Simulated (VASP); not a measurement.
# RbBi2 (Fd-3m) in VASP: further runs

Aim: see how the results for RbBi2 move with the level of theory and the settings. Levels: PBEsol+D3(BJ), LDA, BLYP+D3(BJ). Tasks: single point.

Everything below comes from runs of VASP 6.6.1. Logs are shortened: lines on timing, memory, paths and dates and some standing lists are left out, and cuts for length are marked.

## (1) The cell of the first run

The structure is cubic, space group Fd-3m (No. 227). Conventional cell: a = 9.319 Å, b = 9.319 Å, c = 9.319 Å, α = 90.00°, β = 90.00°, γ = 90.00°. Within 5.1 Å of Rb (site symmetry -43m) lie 12 Bi at 3.86 Å and 4 Rb at 4.04 Å. Bi (site symmetry -3m) has 6 Bi at 3.29 Å and 6 Rb at 3.86 Å within 4.3 Å.

## (2) Single point, PBEsol+D3(BJ)

Contents of INCAR:

```
SYSTEM = RbBi2
ALGO = Normal
EDIFF = 1E-6
ENCUT = 520
GGA = PS
ISIF = 2
ISMEAR = -1
IVDW = 12
LASPH = .True.
LCHARG = .False.
LREAL = .False.
LWAVE = .False.
NBANDS = 48
NELM = 100
PREC = Accurate
SIGMA = 0.15
```

Contents of KPOINTS:

```
k-points
0
Gamma
  6 6 6
  0 0 0
```

Contents of POSCAR:

```
RbBi2
1.0
    0.0000000000      4.6595548869      4.6595548869
    4.6595548869      0.0000000000      4.6595548869
    4.6595548869      4.6595548869      0.0000000000
Rb Bi
2 4
Direct
    0.5000000000      0.5000000000      0.5000000000
    0.7500000000      0.7500000000      0.7500000000
    0.6250000000      0.1250000000      0.1250000000
    0.1250000000      0.1250000000      0.1250000000
    0.1250000000      0.1250000000      0.6250000000
    0.1250000000      0.6250000000      0.1250000000
```

Potentials or basis: VASP PAW PBE potentials, release 64 (Rb_sv, Bi_d).

Started as:

```console
> cat potpaw_PBE.64/Rb_sv/POTCAR potpaw_PBE.64/Bi_d/POTCAR > POTCAR
> mpirun -np 1 vasp_std > vasp.out
```

OUTCAR:

```text
SYSTEM = RbBi2
   EDIFF = 1E-6
   ENCUT = 520
   GGA = PS
   ISIF = 2
   ISMEAR = -1
   IVDW = 12
   LASPH = .True.
   LREAL = .False.
   NELM = 100
   PREC = Accurate
 IVDW          = 12

 ion  position               nearest neighbor table
   1  0.500  0.500  0.500-   5 3.86   5 3.86   6 3.86   3 3.86   4 3.86   5 3.86   3 3.86   4 3.86
                             6 3.86   3 3.86   4 3.86   6 3.86   2 4.04   2 4.04   2 4.04   2 4.04
   2  0.750  0.750  0.750-   5 3.86   3 3.86   6 3.86   3 3.86   4 3.86   6 3.86   3 3.86   4 3.86
                             5 3.86   4 3.86   5 3.86   6 3.86   1 4.04   1 4.04   1 4.04   1 4.04
   3  0.625  0.125  0.125-   4 3.29   5 3.29   6 3.29   4 3.29   5 3.29   6 3.29   2 3.86   1 3.86
                             1 3.86   2 3.86   2 3.86   1 3.86
   4  0.125  0.125  0.125-   3 3.29   5 3.29   6 3.29   5 3.29   6 3.29   3 3.29   1 3.86   2 3.86
                             1 3.86   2 3.86   1 3.86   2 3.86
   5  0.125  0.125  0.625-   4 3.29   3 3.29   4 3.29   6 3.29   6 3.29   3 3.29   1 3.86   2 3.86
                             1 3.86   2 3.86   1 3.86   2 3.86
   6  0.125  0.625  0.125-   4 3.29   5 3.29   3 3.29   4 3.29   5 3.29   3 3.29   2 3.86   1 3.86
                             2 3.86   2 3.86   1 3.86   1 3.86

  LATTYP: Found a face centered cubic cell.
 ALAT       =     9.3191097738

  Lattice vectors:

 A1 = (   0.0000000000,   4.6595548869,   4.6595548869)
 A2 = (   4.6595548869,   0.0000000000,   4.6595548869)
 A3 = (   4.6595548869,   4.6595548869,   0.0000000000)

Analysis of symmetry for initial positions (statically):
=====================================================================
 Subroutine PRICEL returns:
 Original cell was already a primitive cell.

 Routine SETGRP: Setting up the symmetry group for a
 face centered cubic supercell.

 Subroutine GETGRP returns: Found 48 space group operations
 (whereof 24 operations were pure point group operations)
 out of a pool of 48 trial point group operations.

The static configuration has the point symmetry T_d .
 The point group associated with its full space group is O_h .

Analysis of symmetry for dynamics (positions and initial velocities):
=====================================================================
 Subroutine PRICEL returns:
 Original cell was already a primitive cell.

 Routine SETGRP: Setting up the symmetry group for a
 face centered cubic supercell.

 Subroutine GETGRP returns: Found 48 space group operations
 (whereof 24 operations were pure point group operations)
 out of a pool of 48 trial point group operations.

The dynamic configuration has the point symmetry T_d .
 The point group associated with its full space group is O_h .

 Subroutine INISYM returns: Found 48 space group operations
 (whereof 24 operations are pure point group operations),
 and found     1 'primitive' translations

----------------------------------------------------------------------------------------

                                     Primitive cell

  volume of cell :     202.3314

  direct lattice vectors                    reciprocal lattice vectors
     0.000000000  4.659554887  4.659554887    -0.107306387  0.107306387  0.107306387
     4.659554887  0.000000000  4.659554887     0.107306387 -0.107306387  0.107306387
     4.659554887  4.659554887  0.000000000     0.107306387  0.107306387 -0.107306387

  length of vectors
     6.589605716  6.589605716  6.589605716     0.185860114  0.185860114  0.185860114

  position of ions in fractional coordinates (direct lattice)
     0.500000000  0.500000000  0.500000000
     0.750000000  0.750000000  0.750000000
     0.625000000  0.125000000  0.125000000
     0.125000000  0.125000000  0.125000000
     0.125000000  0.125000000  0.625000000
     0.125000000  0.625000000  0.125000000

  ion indices of the primitive-cell ions
   primitive index   ion index
                 1           1
                 2           2
                 3           3
                 4           4
                 5           5
                 6           6

----------------------------------------------------------------------------------------

 KPOINTS: k-points

Automatic generation of k-mesh.
 Grid dimensions read from file:
 generate k-points for:    6    6    6

 Generating k-lattice:

  Cartesian coordinates                     Fractional coordinates (reciprocal lattice)
    -0.017884398  0.017884398  0.017884398     0.166666667  0.000000000  0.000000000
     0.017884398 -0.017884398  0.017884398     0.000000000  0.166666667  0.000000000
     0.017884398  0.017884398 -0.017884398     0.000000000  0.000000000  0.166666667

  Length of vectors
     0.030976686  0.030976686  0.030976686

  Shift w.r.t. Gamma in fractional coordinates (k-lattice)
     0.000000000  0.000000000  0.000000000

 Subroutine IBZKPT returns following result:
 ===========================================

 Found     16 irreducible k-points:

 Following reciprocal coordinates:
            Coordinates               Weight
  0.000000  0.000000  0.000000      1.000000
  0.166667  0.000000  0.000000      8.000000
  0.333333  0.000000  0.000000      8.000000
  0.500000  0.000000  0.000000      4.000000
  0.166667  0.166667  0.000000      6.000000
  0.333333  0.166667  0.000000     24.000000
[... 8 lines left out ...]
 -0.333333  0.333333  0.166667     24.000000
 -0.333333  0.500000  0.166667     12.000000
   k-points           NKPTS =     16   k-points in BZ     NKDIM =     16   number of bands    NBANDS=     48
   number of dos      NEDOS =    301   number of ions     NIONS =      6
   total plane-waves  NPLWV = 125000
   dimension x,y,z NGX =    50 NGY =   50 NGZ =   50
   dimension x,y,z NGXF=   100 NGYF=  100 NGZF=  100
   ions per type =               2   4
   NGX,Y,Z   is equivalent  to a cutoff of  12.61, 12.61, 12.61 a.u.
   NGXF,Y,Z  is equivalent  to a cutoff of  25.23, 25.23, 25.23 a.u.
 SYSTEM =  RbBi2
   PREC   = accura    normal or accurate (medium, high low for compatibility)
   ISTART =      0    job   : 0-new  1-cont  2-samecut
   ICHARG =      2    charge: 1-file 2-atom 10-const
   ISPIN  =      1    spin polarized calculation?
   LNONCOLLINEAR =      F non collinear calculations
   LSORBIT =      F    spin-orbit coupling
   LASPH  =      T    aspherical Exc in radial PAW
   ENCUT  =  520.0 eV  38.22 Ry    6.18 a.u.  12.25 12.25 12.25*2*pi/ulx,y,z
   NELM   =    100;   NELMIN=  2; NELMDL= -5     # of ELM steps
   EDIFF  = 0.1E-05   stopping-criterion for ELM
   LREAL  =      F    real-space projection
   EDIFFG = 0.1E-04   stopping-criterion for IOM
   NSW    =      0    number of steps for IOM
   IBRION =     -1    ionic relax: 0-MD 1-quasi-New 2-CG
   NFREE  =      0    steps in history (QN), initial steepest desc. (CG)
   ISIF   =      2    stress and relaxation
   ISYM   =      2    0-nonsym 1-usesym 2-fastsym
   POTIM  = 0.5000    time-step for ionic-motion
   TEBEG  =    0.0;   TEEND  =   0.0 temperature during run
   PSTRESS=    0.0 pullay stress
   NELECT =      78.0000    total number of electrons
   NUPDOWN=      -1.0000    fix difference up-down
   EMIN   =  10.00;   EMAX   =-10.00  energy-range for DOS
   EFERMI =   0.00;   METHOD = LEGACY
   ISMEAR =    -1;   SIGMA  =   0.15  broadening in eV -4-tet -1-fermi 0-gaus
   EFERMI_NEDOS =   21; number of points for ismear=-14 and -15
   IALGO  =     38    algorithm
   IMIX   =      4    mixing-type and parameters
     AMIX     =   0.40;   BMIX     =  1.00
     AMIX_MAG =   1.60;   BMIX_MAG =  1.00
  volume/ion in A,a.u.               =      33.72       227.57
  Fermi-wavevector in a.u.,A,eV,Ry     =   1.191476  2.251563 19.315033  1.419615
  Thomas-Fermi vector in A             =   2.327537
   LORBIT       =      0    0 simple, 1 ext, 2 COOP (PROOUT), +10 PAW based schemes
   GGA     = PS    functional components
   LHFCALC =     F    Hartree Fock is set to
   AEXX    =    0.0000 exact exchange contribution
   IVDW    =    12    specifies the selected vdW correction
   LEPSILON=     F    determine dielectric tensor
   LRPA    =     F    only Hartree local field effects (RPA)
 non-spin polarized calculation
  energy-cutoff  :      520.00
  volume of cell :      202.33
 maximum number of plane-waves:      5577
 NGX is ok and might be reduce to    50
   NGX = 25   NGY = 25   NGZ = 25

 number of electron      77.9999992 magnetization

 Free energy of the ion-electron system (eV)
  ---------------------------------------------------
  ext. energy  EPLUGINS =         0.00000000
  ---------------------------------------------------
  free energy    TOTEN  =       -21.40140692 eV

  energy without entropy =      -21.34165213  energy(sigma->0) =      -21.37152952

 E-fermi :   5.3212     XC(G=0):  -9.4647

 val. band max:        4.9627268468   @ k =   0.5000   0.0000   0.0000
 cond. band min:       5.6646490200   @ k =  -0.3333   0.3333   0.0000
 fundamental gap:      0.7019221732
 Fermi energy:         5.3212263287

 k-point     1 :       0.0000    0.0000    0.0000
  band No.  band energies     occupation
      1     -22.2294      2.00000
      2     -22.1768      2.00000
      3     -17.5308      2.00000
      4     -17.4384      2.00000
      5     -17.4384      2.00000
      6     -17.4384      2.00000
[... 40 lines left out ...]
     47       9.6045      0.00000
     48       9.6045      0.00000

 k-point     2 :       0.1667    0.0000    0.0000
  band No.  band energies     occupation
      1     -22.2267      2.00000
      2     -22.1794      2.00000
      3     -17.5183      2.00000
      4     -17.4332      2.00000
      5     -17.4325      2.00000
      6     -17.4325      2.00000
[... 40 lines left out ...]
     47       9.4699      0.00000
     48       9.4699      0.00000

 k-point     3 :       0.3333    0.0000    0.0000
  band No.  band energies     occupation
      1     -22.2202      2.00000
      2     -22.1858      2.00000
      3     -17.4945      2.00000
      4     -17.4286      2.00000
      5     -17.4286      2.00000
      6     -17.4108      2.00000
[... 652 lines left out ...]
     47       9.1912      0.00000
     48       9.7538      0.00000

 k-point    16 :      -0.3333    0.5000    0.1667
  band No.  band energies     occupation
      1     -22.2029      2.00000
      2     -22.2029      2.00000
      3     -17.4284      2.00000
      4     -17.4284      2.00000
      5     -17.3892      2.00000
      6     -17.3892      2.00000
[... 40 lines left out ...]
     47       9.3307      0.00000
     48       9.3307      0.00000

------------------------ aborting loop because EDIFF is reached ----------------------------------------

 Edisp (eV)   -2.55089

 E8    (eV) :    -1.8762

  FORCE on cell =-STRESS in cart. coord.  units (eV):
  Direction    XX          YY          ZZ          XY          YZ          ZX
  --------------------------------------------------------------------------------------
  -------------------------------------------------------------------------------------
  Total      -0.02195    -0.02195    -0.02195     0.00000    -0.00000     0.00000
  in kB      -0.17383    -0.17383    -0.17383     0.00000    -0.00000     0.00000
  external pressure =       -0.17 kB  Pullay stress =        0.00 kB

 VOLUME and BASIS-vectors are now :
 -----------------------------------------------------------------------------
  energy-cutoff  :      520.00
  volume of cell :      202.33
      direct lattice vectors                 reciprocal lattice vectors
     0.000000000  4.659554887  4.659554887    -0.107306387  0.107306387  0.107306387
     4.659554887  0.000000000  4.659554887     0.107306387 -0.107306387  0.107306387
     4.659554887  4.659554887  0.000000000     0.107306387  0.107306387 -0.107306387

 POSITION                                       TOTAL-FORCE (eV/Angst)
 -----------------------------------------------------------------------------------
      4.65955      4.65955      4.65955         0.000000     -0.000000     -0.000000
      6.98933      6.98933      6.98933        -0.000000      0.000000      0.000000
      1.16489      3.49467      3.49467        -0.000000      0.000000     -0.000000
      1.16489      1.16489      1.16489        -0.000000      0.000000     -0.000000
      3.49467      3.49467      1.16489        -0.000000      0.000000     -0.000000
      3.49467      1.16489      3.49467        -0.000000      0.000000     -0.000000
 -----------------------------------------------------------------------------------
    total drift:                                0.000000      0.000000      0.000000

  FREE ENERGIE OF THE ION-ELECTRON SYSTEM (eV)
  ---------------------------------------------------
  free  energy   TOTEN  =       -23.9522997111 eV

  energy  without entropy=      -23.8925449234  energy(sigma->0) =      -23.92242232
```

Wall time 2.6 min (1 thread of Intel Xeon Platinum 8375C at 2.90GHz (Ice Lake), shared host); peak memory 0.41 GiB.

Results:

| Item | Value |
| --- | --- |
| Free energy | -23.9523 eV |
| Pressure | 0.0 GPa |
| Band gap on the k mesh | zero (bands 39 and 40 overlap by 2.27 eV) |
| Dispersion energy per atom | -0.425 eV |

Levels at points of the mesh, in eV from the Fermi level:
```
           k point  band 35  band 36  band 37  band 38  band 39  band 40  band 41  band 42
(0.00, 0.00, 0.00)    -3.37    -3.37    -2.45    -2.45     1.14     3.13     3.13     3.13
(0.50, 0.00, 0.00)    -2.83    -1.52    -0.89    -0.89    -0.52    -0.52    -0.36     1.98
(0.50, 0.50, 0.00)    -1.02    -1.02    -0.91    -0.91    -0.57    -0.57    -0.51    -0.51
```

Caveat: the PAW data sets were made with another functional, which shifts forces and pressure a little; spin-orbit coupling is left out, which moves the levels of the heavy elements.

(Continued in part 2 of 2.)
